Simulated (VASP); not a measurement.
Wanted: the native input for a VASP 6.6.1 run.

- Task: single point
- Functional: PBEsol
- Potentials or basis: VASP PAW PBE potentials, release 64 (K_sv, Na_pv)
- Cutoff: 520 eV
- k mesh: 8 × 8 × 8
- Occupations: gaussian, width 0.1 eV
- Spin: no spin polarisation
- Dipole correction: no
- Further INCAR settings: ALGO = Fast; EDIFF = 1e-06; NBANDS = 25

The structure of K3Na lies in POSCAR:

```
K3Na
1.0
    6.2519866608      0.0000000000      0.0000000000
    0.0000000000      6.2519866608      0.0000000000
    0.0000000000      0.0000000000      6.2519866608
K Na
3 1
Direct
    0.0000000000      0.5000000000      0.5000000000
    0.5000000000      0.0000000000      0.5000000000
    0.5000000000      0.5000000000      0.0000000000
    0.0000000000      0.0000000000      0.0000000000
```

The cell comes from a database or a generator and needn't be the stable form of this composition.

The input as run:

INCAR

```
  ALGO = Fast
  EDIFF = 1E-6
  ENCUT = 520
  GGA = PS
  ISIF = 2
  ISMEAR = 0
  LASPH = T
  LCHARG = T
  LELF = T
  LREAL = F
  LVHAR = T
  LWAVE = F
  NBANDS = 25
  NELM = 100
  PREC = Accurate
  SIGMA = 0.1
```

KPOINTS

```
k-points
0
Gamma
  8 8 8
```

Potentials or basis: VASP PAW PBE potentials, release 64 (K_sv, Na_pv).

Launch:

```bash
$ cat potpaw_PBE.64/K_sv/POTCAR potpaw_PBE.64/Na_pv/POTCAR > POTCAR
$ mpirun -np 1 vasp_std > vasp.out
```

Results of the run:

```yaml
Pressure: 0.0 GPa
Band_gap_on_the_k_mesh: none (metal or under the smearing width)
```

Caveat: the PAW data sets were made with another functional, which shifts forces and pressure a little.

It took 110 s on 1 thread of Intel(R) Xeon(R) 6975P-C (Granite Rapids), on a shared host, peak memory 0.42 GiB.
